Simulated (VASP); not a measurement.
# RPA total energies of CaS (Oldhamite), part 3 of 5

Wanted: where the RPA puts the energy minimum of CaS (Oldhamite). The scan starts from a database cell, scaled to the smallest volume of the series. The cell is of the rock-salt type, one of the forms listed for this formula. The start is a cell from a database of measured crystal structures.

VASP 6.6.1, plane waves and PAW; the level of theory is named at each step.

So far. Step 9 (Exact exchange, volume ratio 0.97): The Hartree-Fock energy on these orbitals is -13.1617 eV an atom. Step 10 (Empty bands, volume ratio 0.97): WAVECAR now holds 752 bands for 16 electrons.

The database entry behind the starting cell differs from later determinations by our own check (0.1 to 0.3 % short, probably kX units), so it need not match the best structure at ambient conditions.

**11. RPA correlation, volume ratio 0.97**

This step: RPA correlation on PBE orbitals; plane waves and PAW (Ca_sv_GW, S_GW) (VASP 6.6.1).

RPA correlation at this point.

INCAR reads:

```
SYSTEM = CaS
PREC = Accurate
ENCUT = 380
ISMEAR = 0
SIGMA = 0.05
LREAL = .FALSE.
GGA = PE
NBANDS = 752
ALGO = ACFDT
ENCUTGW = 200
NOMEGA = 12
PRECFOCK = Fast
LWAVE = .FALSE.
LCHARG = .FALSE.
```

POSCAR reads:

```
CaS
1.0
    0.0000000000      2.8142808648      2.8142808648
    2.8142808648      0.0000000000      2.8142808648
    2.8142808648      2.8142808648      0.0000000000
Ca S
1 1
Direct
    0.0000000000      0.0000000000      0.0000000000
    0.5000000000      0.5000000000      0.5000000000
```

KPOINTS reads:

```
Automatic mesh
0
Gamma
4 4 4
0 0 0
```

Potentials, in the order of the species: Ca_sv_GW and S_GW (PBE family, release 64).

Launch:

```
> mpirun -np 8 vasp_std
```

Output:

```text
[banner, memory and clock lines left out]
running    8 mpi-ranks, on    1 nodes
[...]
[... a notice as in an earlier step ...]

 LDA part: xc-table for (Slater+PW92), standard interpolation
 found WAVECAR, reading the header
 POSCAR, INCAR and KPOINTS ok, starting setup
[...]
reading WAVECAR
 the WAVECAR file was read successfully
 initial charge from wavefunction
 available memory per node:     98.24 GB, setting MAXMEM to    100598

 The Fermi energy was updated, please check that it is located mid-gap
 values below the HOMO (VB) or above the LUMO (CB) will cause erroneous energies
 E-fermi :   5.5563

 the WAVEDER file was read successfully
 set NWRITE>2 for more details about minimax calculation
 number of imaginary grid points requested:      12
 number of distinct grids requested:  1
 quadrature errors minimized for energies in [ 0.227E+01, 0.410E+03 ]
 bosonic grid (T=0, re) determined with error: 0.1634E-07
 bosonic grid (re): 0.1634E-07
[...]
NQ=   2    0.2500    0.0000    0.0000,
|.........|.........|.........|.........
 performed       9142000 updates of chi_q(r,r)
 total number of BLAS operations       5983.07 Gflops
NQ=   3    0.5000    0.0000    0.0000,
|.........|.........|.........|.........
 performed      13713000 updates of chi_q(r,r)
 total number of BLAS operations       8688.60 Gflops
NQ=   4    0.2500    0.2500    0.0000,
|.........|.........|.........|.........
 performed      18284000 updates of chi_q(r,r)
 total number of BLAS operations      11764.06 Gflops
NQ=   5    0.5000    0.2500    0.0000,
|.........|.........|.........|.........
 performed      22855000 updates of chi_q(r,r)
 total number of BLAS operations      14692.84 Gflops
NQ=   6   -0.2500    0.2500    0.0000,
|.........|.........|.........|.........
 performed      27426000 updates of chi_q(r,r)
 total number of BLAS operations      17621.62 Gflops
NQ=   7    0.5000    0.5000    0.0000,
|.........|.........|.........|.........
 performed      31997000 updates of chi_q(r,r)
 total number of BLAS operations      20956.87 Gflops
NQ=   8   -0.2500    0.5000    0.2500,
|.........|.........|.........|.........
 performed      36568000 updates of chi_q(r,r)
 total number of BLAS operations      23823.88 Gflops
 entering main loop
```

It took 2 min on 8 MPI ranks of AMD EPYC 7R43, shared host; peak memory 1.7 GiB.

OUTCAR, selected parts (step 11):

```text
      cutoff energy     smooth cutoff   RPA   correlation   Hartree contr. to MP2
---------------------------------------------------------------------------------
            200.000           160.000      -20.3926753821      -30.1318155240
            190.476           152.381      -20.1766982941      -29.8770142519
            181.406           145.125      -19.9479997134      -29.6045281672
            172.768           138.214      -19.7112748419      -29.3196363604
            164.541           131.632      -19.4641514475      -29.0190670315
            156.705           125.364      -19.2055425581      -28.7013834927
            149.243           119.394      -18.9400423012      -28.3719199794
            142.136           113.709      -18.6631243883      -28.0247985723
  linear regression

[... 2 parts as in an earlier step ...]

[... 2 further parts left out ...]
[key lines of the parts left out:]
E-fermi :   5.5563
```

Extrapolated by the program to an infinite response cutoff, the correlation energy is -11.476 eV an atom, +33 meV against the point before. With exact exchange the total is -24.6375 eV an atom.

**12. Orbitals for comparison: HSE06, volume ratio 0.97**

This step: PBE; plane waves and PAW (Ca_sv_GW, S_GW) (VASP 6.6.1).

Starting orbitals, as before.

INCAR reads:

```
SYSTEM = CaS
PREC = Accurate
ENCUT = 380
EDIFF = 1E-05
NELM = 100
ISMEAR = 0
SIGMA = 0.05
LREAL = .FALSE.
ALGO = Normal
GGA = PE
NBANDS = 14
LORBIT = 11
LWAVE = .TRUE.
LCHARG = .FALSE.
KPAR = 8
```

POSCAR is that of step 11.

KPOINTS is that of step 11.

Launch:

```
> mpirun -np 8 vasp_std
```

Output:

```text
[... set-up lines as in an earlier step ...]
 entering main loop
       N       E                     dE             d eps       ncg     rms          rms(c)
[... 12 cycles as in an earlier step ...]
DAV:  13    -0.152791482557E+02    0.35025E-05   -0.16152E-05   230   0.358E-02
   1 F= -.15279148E+02 E0= -.15279148E+02  d E =-.149293E-15
 writing wavefunctions
```

Elapsed: 2.6 s, on 8 MPI ranks; peak memory 0.98 GiB.

OUTCAR, selected parts (step 12):

```text
  Total        0.7177304      0.7177304      0.7177304      0.0000000     -0.0000000      0.0000000
  in kB       25.7952418     25.7952418     25.7952418      0.0000000     -0.0000000      0.0000000
  external PRESSURE =      25.7952418 kB  Pullay stress =       0.0000000 kB

 POSITION                                       TOTAL-FORCE (eV/Angst)
 -----------------------------------------------------------------------------------
      0.00000      0.00000      0.00000         0.000000     -0.000000     -0.000000
      2.81428      2.81428      2.81428        -0.000000      0.000000      0.000000
 -----------------------------------------------------------------------------------
    total drift:                                0.000000      0.000000      0.000000

  FREE ENERGIE OF THE ION-ELECTRON SYSTEM (eV)
  ---------------------------------------------------
  free  energy   TOTEN  =       -15.2791482557 eV

  energy  without entropy=      -15.2791482557  energy(sigma->0) =      -15.27914826

[... 2 parts as in an earlier step ...]

[... 1 further part left out ...]
[key lines of the parts left out:]
E-fermi :   4.6934
```

The run ends at a pressure of 2.58 GPa.

**13. Comparison: HSE06, volume ratio 0.97**

This step: HSE06; plane waves and PAW (Ca_sv_GW, S_GW) (VASP 6.6.1).

The comparison at this point.

INCAR reads:

```
SYSTEM = CaS
PREC = Accurate
ENCUT = 380
EDIFF = 1E-06
NELM = 100
ISMEAR = 0
SIGMA = 0.05
LREAL = .FALSE.
ALGO = Normal
LHFCALC = .TRUE.
AEXX = 0.25
GGA = PE
HFSCREEN = 0.2
LASPH = .TRUE.
NBANDS = 14
PRECFOCK = Fast
LWAVE = .FALSE.
LCHARG = .FALSE.
KPAR = 8
```

POSCAR is that of step 12.

KPOINTS is that of step 12.

The WAVECAR or CHGCAR of an earlier step is read.

Launch:

```
> mpirun -np 8 vasp_std
```

Output:

```text
[... set-up lines as in an earlier step ...]
 entering main loop
       N       E                     dE             d eps       ncg     rms          rms(c)
DAV:   1    -0.175438362078E+02   -0.17544E+02   -0.21089E-01   346   0.805E+00    0.781E-01
DAV:   2    -0.175446386647E+02   -0.80246E-03   -0.17844E-02   320   0.105E+00    0.459E-01
DAV:   3    -0.175435672108E+02    0.10715E-02   -0.24094E-03   360   0.514E-01    0.294E-01
DAV:   4    -0.175433817093E+02    0.18550E-03   -0.38622E-04   380   0.199E-01    0.171E-01
DAV:   5    -0.175433081542E+02    0.73555E-04   -0.46100E-05   350   0.649E-02    0.907E-02
DAV:   6    -0.175432818039E+02    0.26350E-04   -0.15762E-05   372   0.312E-02    0.563E-02
DAV:   7    -0.175432735105E+02    0.82934E-05   -0.53185E-06   350   0.191E-02    0.330E-02
DAV:   8    -0.175432709504E+02    0.25601E-05   -0.12017E-06   270   0.125E-02    0.187E-02
DAV:   9    -0.175432701544E+02    0.79598E-06   -0.83908E-07   178   0.121E-02
   1 F= -.17543270E+02 E0= -.17543270E+02  d E =-.750916E-18
```

It took 18 s on 8 MPI ranks; peak memory 1.7 GiB.

From OUTCAR (step 13):

```text
 POSITION                                       TOTAL-FORCE (eV/Angst)
 -----------------------------------------------------------------------------------
      0.00000      0.00000      0.00000        -0.000000      0.000000      0.000000
      2.81428      2.81428      2.81428         0.000000     -0.000000      0.000000
 -----------------------------------------------------------------------------------
    total drift:                               -0.000001     -0.000006      0.000000

  FREE ENERGIE OF THE ION-ELECTRON SYSTEM (eV)
  ---------------------------------------------------
  free  energy   TOTEN  =       -17.5432701544 eV

  energy  without entropy=      -17.5432701544  energy(sigma->0) =      -17.54327015

[... 2 parts as in an earlier step ...]

[... 1 further part left out ...]
[key lines of the parts left out:]
E-fermi :   4.0649
```

Its energy is -8.7716 eV an atom, on a zero of its own.

**14. Orbitals, volume ratio 1**

This step: PBE; plane waves and PAW (Ca_sv_GW, S_GW) (VASP 6.6.1).

The same chain follows at a volume ratio of 1.

INCAR reads:

```
SYSTEM = CaS
PREC = Accurate
ENCUT = 380
EDIFF = 1E-08
NELM = 100
ISMEAR = 0
SIGMA = 0.05
LREAL = .FALSE.
ALGO = Normal
GGA = PE
NBANDS = 14
LORBIT = 11
LWAVE = .TRUE.
LCHARG = .FALSE.
KPAR = 8
```

POSCAR reads:

```
CaS
1.0
    0.0000000000      2.8430000000      2.8430000000
    2.8430000000      0.0000000000      2.8430000000
    2.8430000000      2.8430000000      0.0000000000
Ca S
1 1
Direct
    0.0000000000      0.0000000000      0.0000000000
    0.5000000000      0.5000000000      0.5000000000
```

KPOINTS is that of step 13.

Launch:

```
> mpirun -np 8 vasp_std
```

Output:

```text
[... set-up lines as in an earlier step ...]
 entering main loop
       N       E                     dE             d eps       ncg     rms          rms(c)
DAV:   1     0.134222197789E+03    0.13422E+03   -0.56879E+03   224   0.826E+02
DAV:   2    -0.833156138217E+01   -0.14255E+03   -0.13151E+03   350   0.344E+02
DAV:   3    -0.169191523430E+02   -0.85876E+01   -0.84951E+01   368   0.933E+01
DAV:   4    -0.171201817198E+02   -0.20103E+00   -0.20071E+00   294   0.133E+01
[...]
DAV:  16    -0.152942797310E+02    0.40025E-07   -0.17228E-08   212   0.671E-04    0.166E-03
DAV:  17    -0.152942797479E+02   -0.16865E-07   -0.81264E-10   166   0.368E-04    0.242E-04
DAV:  18    -0.152942797498E+02   -0.19597E-08   -0.29627E-10   160   0.338E-04
   1 F= -.15294280E+02 E0= -.15294280E+02  d E =-.691078E-13
 writing wavefunctions
```

Wall time 3.2 s (8 MPI ranks); peak memory 1 GiB.

OUTCAR, selected parts (step 14):

```text
  Total        0.1714740      0.1714740      0.1714740     -0.0000000     -0.0000000      0.0000000
  in kB        5.9778964      5.9778964      5.9778964     -0.0000000     -0.0000000      0.0000000
  external PRESSURE =       5.9778964 kB  Pullay stress =       0.0000000 kB

 POSITION                                       TOTAL-FORCE (eV/Angst)
 -----------------------------------------------------------------------------------
      0.00000      0.00000      0.00000        -0.000000     -0.000000      0.000000
      2.84300      2.84300      2.84300         0.000000      0.000000     -0.000000
 -----------------------------------------------------------------------------------
    total drift:                                0.000000      0.000000      0.000000

  FREE ENERGIE OF THE ION-ELECTRON SYSTEM (eV)
  ---------------------------------------------------
  free  energy   TOTEN  =       -15.2942797498 eV

  energy  without entropy=      -15.2942797498  energy(sigma->0) =      -15.29427975

[... 1 part as in an earlier step ...]

[... 2 further parts left out ...]
[key lines of the parts left out:]
E-fermi :   4.3987
```

The run ends at a pressure of 0.60 GPa.

**15. Exact exchange, volume ratio 1**

This step: Hartree-Fock energy on PBE orbitals; plane waves and PAW (Ca_sv_GW, S_GW) (VASP 6.6.1).

Exact exchange at this point.

INCAR reads:

```
SYSTEM = CaS
PREC = Accurate
ENCUT = 380
ISMEAR = 0
SIGMA = 0.05
LREAL = .FALSE.
GGA = PE
NBANDS = 14
ALGO = Eigenval
NELM = 1
LHFCALC = .TRUE.
AEXX = 1
ALDAC = 0
AGGAC = 0
PRECFOCK = Normal
LWAVE = .FALSE.
LCHARG = .FALSE.
```

POSCAR is that of step 14.

KPOINTS is that of step 14.

The run starts from files that an earlier step left in the folder.

Launch:

```
> mpirun -np 8 vasp_std
```

Output:

```text
[... set-up lines as in an earlier step ...]
 entering main loop
       N       E                     dE             d eps       ncg     rms          rms(c)
EIG:   1    -0.263884393038E+02   -0.26388E+02    0.00000E+00     0   0.000E+00
   1 F= -.26388439E+02 E0= -.26388439E+02  d E =-.159237E-12
```

Run time: 5.8 s. Hardware: 8 MPI ranks; peak memory 0.71 GiB.

Parts of OUTCAR (step 15):

```text
 POSITION                                       TOTAL-FORCE (eV/Angst)
 -----------------------------------------------------------------------------------
      0.00000      0.00000      0.00000         0.000000      0.000000      0.000000
      2.84300      2.84300      2.84300        -0.000000     -0.000000      0.000000
 -----------------------------------------------------------------------------------
    total drift:                               -0.000000     -0.000001     -0.000000

  FREE ENERGIE OF THE ION-ELECTRON SYSTEM (eV)
  ---------------------------------------------------
  free  energy   TOTEN  =       -26.3884393038 eV

  energy  without entropy=      -26.3884393038  energy(sigma->0) =      -26.38843930

[... 2 parts as in an earlier step ...]

[... 1 further part left out ...]
[key lines of the parts left out:]
E-fermi :   4.3944
```

The Hartree-Fock energy on these orbitals is -13.1942 eV an atom.

**16. Empty bands, volume ratio 1**

This step: PBE; plane waves and PAW (Ca_sv_GW, S_GW) (VASP 6.6.1).

The empty bands are made again, for the run that follows.

INCAR reads:

```
SYSTEM = CaS
PREC = Accurate
ENCUT = 380
ISMEAR = 0
SIGMA = 0.05
LREAL = .FALSE.
GGA = PE
NBANDS = 784
ALGO = Exact
NELM = 1
LWAVE = .TRUE.
LCHARG = .FALSE.
LOPTICS = .TRUE.
NEDOS = 1000
CSHIFT = 0.1
```

POSCAR is that of step 15.

KPOINTS is that of step 15.

Launch:

```
> mpirun -np 8 vasp_std
```

Output:

```text
[banner, memory and clock lines left out]
running    8 mpi-ranks, on    1 nodes
[...]
[... a notice as in an earlier step ...]

 LDA part: xc-table for (Slater+PW92), standard interpolation
 found WAVECAR, reading the header
  number of bands has changed, file:    14 present:   784
  trying to continue reading WAVECAR, but it might fail
 POSCAR, INCAR and KPOINTS ok, starting setup
[...]
reading WAVECAR
 random initialization beyond band           14
 the WAVECAR file was read successfully
 initial charge from wavefunction
 entering main loop
       N       E                     dE             d eps       ncg     rms          rms(c)
DIA:   1    -0.152942797515E+02   -0.15294E+02    0.00000E+00     0   0.000E+00
   1 F= -.15294280E+02 E0= -.15294280E+02  d E =-.846907E-33
 writing wavefunctions
 optical routines
 imaginary and real dielectric function
 recalculating local potential from charge density
 direction            1
 direction            2
 direction            3
```

The job ended after 4.6 s (8 MPI ranks; peak memory 0.89 GiB).

OUTCAR, selected parts (step 16):

```text
  Total        0.1714875      0.1714875      0.1714875     -0.0000000     -0.0000000      0.0000000
  in kB        5.9783664      5.9783664      5.9783664     -0.0000000     -0.0000000      0.0000000
  external PRESSURE =       5.9783664 kB  Pullay stress =       0.0000000 kB

 POSITION                                       TOTAL-FORCE (eV/Angst)
 -----------------------------------------------------------------------------------
      0.00000      0.00000      0.00000         0.000000      0.000000      0.000000
      2.84300      2.84300      2.84300         0.000000      0.000000     -0.000000
 -----------------------------------------------------------------------------------
    total drift:                                0.000000      0.000000      0.000000

  FREE ENERGIE OF THE ION-ELECTRON SYSTEM (eV)
  ---------------------------------------------------
  free  energy   TOTEN  =       -15.2942797515 eV

  energy  without entropy=      -15.2942797515  energy(sigma->0) =      -15.29427975

[... 1 part as in an earlier step ...]

[... 2 further parts left out ...]
[key lines of the parts left out:]
E-fermi :   4.5724
```

WAVECAR now holds 784 bands for 16 electrons.

**17. RPA correlation, volume ratio 1**

This step: RPA correlation on PBE orbitals; plane waves and PAW (Ca_sv_GW, S_GW) (VASP 6.6.1).

RPA correlation at this point.

INCAR reads:

```
SYSTEM = CaS
PREC = Accurate
ENCUT = 380
ISMEAR = 0
SIGMA = 0.05
LREAL = .FALSE.
GGA = PE
NBANDS = 784
ALGO = ACFDT
ENCUTGW = 200
NOMEGA = 12
PRECFOCK = Fast
LWAVE = .FALSE.
LCHARG = .FALSE.
```

POSCAR is that of step 16.

KPOINTS is that of step 16.

Launch:

```
> mpirun -np 8 vasp_std
```

Output:

```text
[banner, memory and clock lines left out]
running    8 mpi-ranks, on    1 nodes
[...]
[... a notice as in an earlier step ...]

 LDA part: xc-table for (Slater+PW92), standard interpolation
 found WAVECAR, reading the header
 POSCAR, INCAR and KPOINTS ok, starting setup
[...]
reading WAVECAR
 the WAVECAR file was read successfully
 initial charge from wavefunction
 available memory per node:     96.29 GB, setting MAXMEM to     98597

 The Fermi energy was updated, please check that it is located mid-gap
 values below the HOMO (VB) or above the LUMO (CB) will cause erroneous energies
 E-fermi :   5.3276

 the WAVEDER file was read successfully
 set NWRITE>2 for more details about minimax calculation
 number of imaginary grid points requested:      12
 number of distinct grids requested:  1
 quadrature errors minimized for energies in [ 0.234E+01, 0.410E+03 ]
 bosonic grid (T=0, re) determined with error: 0.1481E-07
 bosonic grid (re): 0.1481E-07
[...]
NQ=   2    0.2500    0.0000    0.0000,
|.........|.........|.........|.........
 performed       9460000 updates of chi_q(r,r)
 total number of BLAS operations       6413.65 Gflops
NQ=   3    0.5000    0.0000    0.0000,
|.........|.........|.........|.........
 performed      14190000 updates of chi_q(r,r)
 total number of BLAS operations       9864.89 Gflops
NQ=   4    0.2500    0.2500    0.0000,
|.........|.........|.........|.........
 performed      18920000 updates of chi_q(r,r)
 total number of BLAS operations      13339.03 Gflops
NQ=   5    0.5000    0.2500    0.0000,
|.........|.........|.........|.........
 performed      23650000 updates of chi_q(r,r)
 total number of BLAS operations      16609.85 Gflops
NQ=   6   -0.2500    0.2500    0.0000,
|.........|.........|.........|.........
 performed      28380000 updates of chi_q(r,r)
 total number of BLAS operations      19902.95 Gflops
NQ=   7    0.5000    0.5000    0.0000,
|.........|.........|.........|.........
 performed      33110000 updates of chi_q(r,r)
 total number of BLAS operations      23354.19 Gflops
NQ=   8   -0.2500    0.5000    0.2500,
|.........|.........|.........|.........
 performed      37840000 updates of chi_q(r,r)
 total number of BLAS operations      26320.92 Gflops
 entering main loop
```

It took 2 min on 8 MPI ranks; peak memory 1.7 GiB; 16 min of CPU time.

From OUTCAR (step 17):

```text
      cutoff energy     smooth cutoff   RPA   correlation   Hartree contr. to MP2
---------------------------------------------------------------------------------
            200.000           160.000      -20.3379722718      -30.0255152002
            190.476           152.381      -20.1219151647      -29.7705978088
            181.406           145.125      -19.8939833173      -29.4989542101
            172.768           138.214      -19.6564062596      -29.2129895570
            164.541           131.632      -19.4109428487      -28.9144463380
            156.705           125.364      -19.1518900929      -28.5961198288
            149.243           119.394      -18.8864012020      -28.2666720502
            142.136           113.709      -18.6109823539      -27.9214341726
  linear regression

[... 2 parts as in an earlier step ...]

[... 2 further parts left out ...]
[key lines of the parts left out:]
E-fermi :   5.3276
```

Extrapolated by the program to an infinite response cutoff, the correlation energy is -11.447 eV an atom, +29 meV against the point before. With exact exchange the total is -24.6410 eV an atom.

(Continued in part 4 of 5.)

[Lines on the potential files, build, host, timing and source positions are cut from VASP's logs without a mark.]

[Logs are printed without paths, hosts, clocks, repeated set-up lines and the standing remarks that a program may print on its own settings, such as how far it seeks lower states.]

[Hosts, paths, dates, database ids (printed as entryN), source tags and the programs' standing remarks are cut or masked in the printed files.]

[Pressures printed for these runs are not shown converged in the cutoff: they can be off by several GPa and have the wrong sign.]
